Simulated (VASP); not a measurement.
A run of VASP 6.6.1 is set up as follows.

File INCAR:

```
ALGO = Normal
EDIFF = 1E-7
EDIFFG = -0.01
ENCUT = 750
GGA_COMPAT = F
IBRION = 2
ISIF = 3
ISMEAR = -1
LASPH = T
LCHARG = F
LREAL = F
LWAVE = F
NELM = 120
NELMIN = 4
NSW = 80
PREC = Accurate
SIGMA = 0.05
```

The input KPOINTS:

```
k-points
0
Gamma
  6 6 6
```

POSCAR

```
Li3Au
1.0
    0.0000000000      3.1510000000      3.1510000000
    3.1510000000      0.0000000000      3.1510000000
    3.1510000000      3.1510000000      0.0000000000
Li Au
3 1
Direct
    0.2500000000      0.2500000000      0.2500000000
    0.7500000000      0.7500000000      0.7500000000
    0.5000000000      0.5000000000      0.5000000000
    0.0000000000      0.0000000000      0.0000000000
```

Potentials or basis: VASP PAW LDA potentials, release 64 (Li_sv, Au).

Command:

```sh
$ cat potpaw_LDA.64/Li_sv/POTCAR potpaw_LDA.64/Au/POTCAR > POTCAR
$ mpirun -np 1 vasp_std > vasp.out
```

(1) Estimate the relaxed cell.

(2) What does it give for the band gap on the k mesh?

Results:

(1) a = 4.313 Å, b = 4.313 Å, c = 4.313 Å, α = 60.00°, β = 60.00°, γ = 60.00°.

(2) zero (bands 10 and 11 overlap by 4.74 eV).

Caveat: spin-orbit coupling is left out, which moves the levels of the heavy elements.

The LDA cell relaxation behind this (4 atoms in its input) took 45 s of wall time on one MPI rank of Intel Xeon Platinum 8488C (Sapphire Rapids). The host was shared with other jobs, which can slow a run.
